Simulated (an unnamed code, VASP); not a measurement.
# Cross-check of FeP between VASP and the unnamed code, part 3 of 3

One calculation is typed for both programs; each brings its own data sets and cutoff. How far apart do they land? The cell is taken from a series of VASP runs on this material, whose earlier steps may have relaxed, scaled or displaced it; both programs get it as it stands.

VASP 6.6.1 and the unnamed code.

So far. Step 5 (VASP: single point, r2SCAN): The run ends at a pressure of -4.60 GPa, with forces up to 0.27 eV/Å. Step 6 (unnamed code: single point, r2SCAN): The run ends at a pressure of -4.42 GPa, with forces up to 0.27 eV/Å.

## 8. The unnamed code: single point, PBEsol, DFT+U

Level of this step: the unnamed code beside VASP: Kohn-Sham DFT, plane waves, PBEsol, DFT+U (unnamed code).

With cell and atoms fixed, the geometry can't cause a difference; cores, projectors, grids and the points listed under the comparison can.

The cell is taken from a series of VASP runs on this material, whose earlier steps may have relaxed, scaled or displaced it; both programs get it as it stands.

File input.yaml:

```yaml
crystal:
  lattice:
    - [5.187, 0.0, 0.0]
    - [0.0, 3.093, 0.0]
    - [0.0, 0.0, 5.793]
  atoms:
    - { symbol: Fe, position: [0.495, 0.75, 0.3], spin: 3.0 }
    - { symbol: Fe, position: [0.505, 0.25, 0.7], spin: -3.0 }
    - { symbol: Fe, position: [0.005, 0.25, 0.8], spin: 3.0 }
    - { symbol: Fe, position: [0.995, 0.75, 0.2], spin: -3.0 }
    - { symbol: P, position: [0.31, 0.75, 0.93] }
    - { symbol: P, position: [0.69, 0.25, 0.07] }
    - { symbol: P, position: [0.19, 0.25, 0.43] }
    - { symbol: P, position: [0.81, 0.75, 0.57] }
hamiltonian:
  xc: pbesol
  pseudopotentials: { kind: paw }
  hubbard: { sites: [{ species: Fe, l: d, u_eff: 2.0 }] }
magnetization:
  spin_polarized: true
kpoints:
  mp_grid: { grid: [6, 10, 6] }
scf:
  occupations: { method: methfessel_paxton, width: 0.15 }
  n_extra_bands: 14
output:
  forces: true
  stress: true
  eigenvalues: true
  write_density: true
  write_potential: true
  elf: true
  volumetric_format: npy
```

Launch:

```console
$ dft run input.yaml --threads 4 --pin off --max-ram 9216MiB --backend cpu --events-out ev --progress --plain --runs-dir out
```

Numbers of over 12 decimals in the logs are rounded to 6 here.

What it wrote:

```text
Fe: projections on atomic orbitals take those of the free atom [Ne] 3s2 3p6 3d6 4s2, of charge +0.00 (hamiltonian.pseudopotentials.projection_atoms); the dataset's partial waves leave at most 1.1e-6 of an orbital's norm unspanned inside its sphere
[...]
k-point 1 ↑: bands = [... 38 lower, 15.0714, 15.2156, 15.4154, 15.5198, 16.0595, 17.0406, 17.8691, 17.8777, ... 10 higher]
  k-point 2 ↑: bands = [... 38 lower, 15.0003, 15.2641, 15.3857, 15.3913, 16.7808, 17.1864, 17.6419, 18.0680, ... 10 higher]
  k-point 95 ↓: bands = [... 38 lower, 15.2349, 15.2349, 15.5307, 15.5307, 17.2526, 17.2526, 18.0274, 18.0274, ... 10 higher]
Occupation matrices written to <dir>
[key lines of the parts left out:]
SCF converged after 25 iterations
Magnetization: -0.0000 μB (42.0000 up, 42.0000 down)
Free energy (F): -20754.157334 eV
Fermi energy:    15.979149 eV
P = ⅓ Tr σ = -8.3197 GPa (-83.197 kbar)
```

Run time: 81 s. Hardware: 4 threads of Arm Neoverse V2, shared host; peak memory 1.1 GiB; 5.3 min of CPU time.

The run ends at a pressure of -8.32 GPa, with forces up to 0.23 eV/Å.

## 9. VASP: single point, PBEsol, DFT+U

The same cell, functional, mesh and smearing now go to VASP, with its own data sets and cutoff.

File INCAR:

```
SYSTEM = FeP
PREC = Accurate
ENCUT = 400
EDIFF = 1E-06
NELM = 150
ISMEAR = 1
SIGMA = 0.15
LREAL = .FALSE.
ALGO = Normal
GGA = PS
NBANDS = 38
ISPIN = 2
MAGMOM = 3 -3 3 -3 0 0 0 0
LDAU = .TRUE.
LDAUTYPE = 2
LDAUL = 2 -1
LDAUU = 2 0
LDAUJ = 0 0
LDAUPRINT = 1
LASPH = .TRUE.
LMAXMIX = 4
LORBIT = 11
LWAVE = .FALSE.
LCHARG = .FALSE.
KPAR = 4
```

File POSCAR:

```
FeP
1.0
    5.1870000000      0.0000000000      0.0000000000
    0.0000000000      3.0930000000      0.0000000000
    0.0000000000      0.0000000000      5.7930000000
Fe P
4 4
Direct
    0.4950000000      0.7500000000      0.3000000000
    0.5050000000      0.2500000000      0.7000000000
    0.0050000000      0.2500000000      0.8000000000
    0.9950000000      0.7500000000      0.2000000000
    0.3100000000      0.7500000000      0.9300000000
    0.6900000000      0.2500000000      0.0700000000
    0.1900000000      0.2500000000      0.4300000000
    0.8100000000      0.7500000000      0.5700000000
```

File KPOINTS:

```
Automatic mesh
0
Gamma
6 10 6
0 0 0
```

PAW data sets: Fe and P (PBE family, release 64).

Launch:

```console
$ mpirun -np 4 vasp_std
```

What it wrote:

```text
[banner, memory and clock lines left out]
running    4 mpi-ranks, on    1 nodes
[...]
[... a notice as in an earlier step ...]

 LDA part: xc-table for (Slater+PW92), standard interpolation
 POSCAR, INCAR and KPOINTS ok, starting setup
[...]
entering main loop
       N       E                     dE             d eps       ncg     rms          rms(c)
DAV:   1     0.374069625249E+03    0.37407E+03   -0.18173E+04 14592   0.125E+03
DAV:   2    -0.238505991660E+02   -0.39792E+03   -0.37889E+03 14592   0.333E+02
DAV:   3    -0.602567942464E+02   -0.36406E+02   -0.34439E+02 17046   0.117E+02
DAV:   4    -0.622714330195E+02   -0.20146E+01   -0.19888E+01 19738   0.268E+01
[...]
DAV:  14    -0.565191472554E+02   -0.75175E-04   -0.16474E-04 26146   0.120E-01    0.242E-02
DAV:  15    -0.565191563859E+02   -0.91305E-05   -0.36052E-05 19200   0.486E-02    0.103E-02
DAV:  16    -0.565191571925E+02   -0.80658E-06   -0.35064E-06 14818   0.225E-02
   1 F= -.56519157E+02 E0= -.56519900E+02  d E =0.222809E-02  mag=    -0.0000
```

Parts of OUTCAR (step 9):

```text
  Total       -4.6246392     -5.5934136     -6.0437608      0.0000000      0.0000000      0.0000000
  in kB      -79.7239382    -96.4245938   -104.1881083      0.0000000      0.0000000      0.0000000
  external PRESSURE =     -93.4455468 kB  Pullay stress =       0.0000000 kB

 POSITION                                       TOTAL-FORCE (eV/Angst)
 -----------------------------------------------------------------------------------
      2.56756      2.31975      1.73790         0.138783     -0.000000     -0.117566
      2.61944      0.77325      4.05510        -0.138783      0.000000      0.117566
      0.02594      0.77325      4.63440        -0.138783      0.000000     -0.117566
      5.16106      2.31975      1.15860         0.138783      0.000000      0.117566
      1.60797      2.31975      5.38749        -0.199230     -0.000000      0.109917
      3.57903      0.77325      0.40551         0.199230     -0.000000     -0.109917
      0.98553      0.77325      2.49099         0.199230     -0.000000      0.109917
      4.20147      2.31975      3.30201        -0.199230     -0.000000     -0.109917
 -----------------------------------------------------------------------------------
    total drift:                                0.000000     -0.000000     -0.000000

  FREE ENERGIE OF THE ION-ELECTRON SYSTEM (eV)
  ---------------------------------------------------
  free  energy   TOTEN  =       -56.5191571925 eV

  energy  without entropy=      -56.5213852795  energy(sigma->0) =      -56.51989989

 magnetization (x)
# of ion       s       p       d       tot
------------------------------------------
    1        0.015   0.018   1.324   1.358
    2       -0.015  -0.018  -1.324  -1.358
    3        0.015   0.018   1.324   1.358
    4       -0.015  -0.018  -1.324  -1.358
    5        0.004  -0.001   0.000   0.004
    6       -0.004   0.001   0.000  -0.004
    7        0.004  -0.001   0.000   0.004
    8       -0.004   0.001   0.000  -0.004
--------------------------------------------------
tot          0.000   0.000   0.000   0.000

[... 2 parts as in an earlier step ...]

[... 1 further part left out ...]
[key lines of the parts left out:]
E-fermi :   8.9470
```

A U on the itinerant d states of such a compound is hard to justify; it moves the bands at the Fermi level and favours large moments.

## 10. Comparison

What differs besides the data sets and the points named for the pairs above, as far as they apply: U acts on the PAW sphere in VASP and on atomic orbitals in the unnamed code, so only states and trends compare. Total energies have different zeros and are not compared.

Compared:

```tsv
quantity	unnamed code	VASP	difference
pressure (GPa)	-8.32	-9.34	+1.02
pressure without the unnamed code's Pulay correction (GPa)	-8.40	-9.34	+0.95
moment on Fe1 (μB)	1.26	1.36	-0.10
moment on Fe2 (μB)	-1.26	-1.36	+0.10
moment on Fe3 (μB)	1.26	1.36	-0.10
moment on Fe4 (μB)	-1.26	-1.36	+0.10
```

Forces (eV/Å; atoms numbered as in POSCAR):

```tsv
atom	unnamed code x, y, z	VASP x, y, z
Fe1	0.149, 0.000, -0.177	0.139, 0.000, -0.118
Fe2	-0.149, 0.000, 0.177	-0.139, 0.000, 0.118
Fe3	-0.149, 0.000, -0.177	-0.139, 0.000, -0.118
Fe4	0.149, 0.000, 0.177	0.139, 0.000, 0.118
P5	-0.127, 0.000, 0.115	-0.199, 0.000, 0.110
P6	0.127, 0.000, -0.115	0.199, 0.000, -0.110
P7	0.127, 0.000, 0.115	0.199, 0.000, 0.110
P8	-0.127, 0.000, -0.115	-0.199, 0.000, -0.110
```

The forces differ by 38 meV/Å r.m.s., which is 32.3 % of the r.m.s. force of 0.12 eV/Å (both taken over all components). The unnamed code's pressure holds a Pulay correction of 0.08 GPa; VASP's holds none.

## 11. Results

```json
{"r.m.s. force difference (single point, PBEsol)": "7.8 meV/Å", "r.m.s. force difference (single point, r2SCAN)": "4.2 meV/Å", "r.m.s. force difference (single point, PBEsol, DFT+U)": "38 meV/Å", "difference in pressure (single point, PBEsol, DFT+U)": "1.0 GPa"}
```

In words: The r.m.s. force difference is 38 meV/Å (single point, PBEsol, DFT+U). 1 further run of this series is not shown here. How closely two codes agree says nothing of how well the functional describes the real material.

[Lines on the potential files, build, host, timing and source positions are cut from VASP's logs without a mark.]

[Logs are printed without paths, hosts, clocks, repeated set-up lines and the standing remarks that a program may print on its own settings, such as how far it seeks lower states.]

[Hosts, paths, dates, database ids (printed as entryN), source tags and the programs' standing remarks are cut or masked in the printed files.]
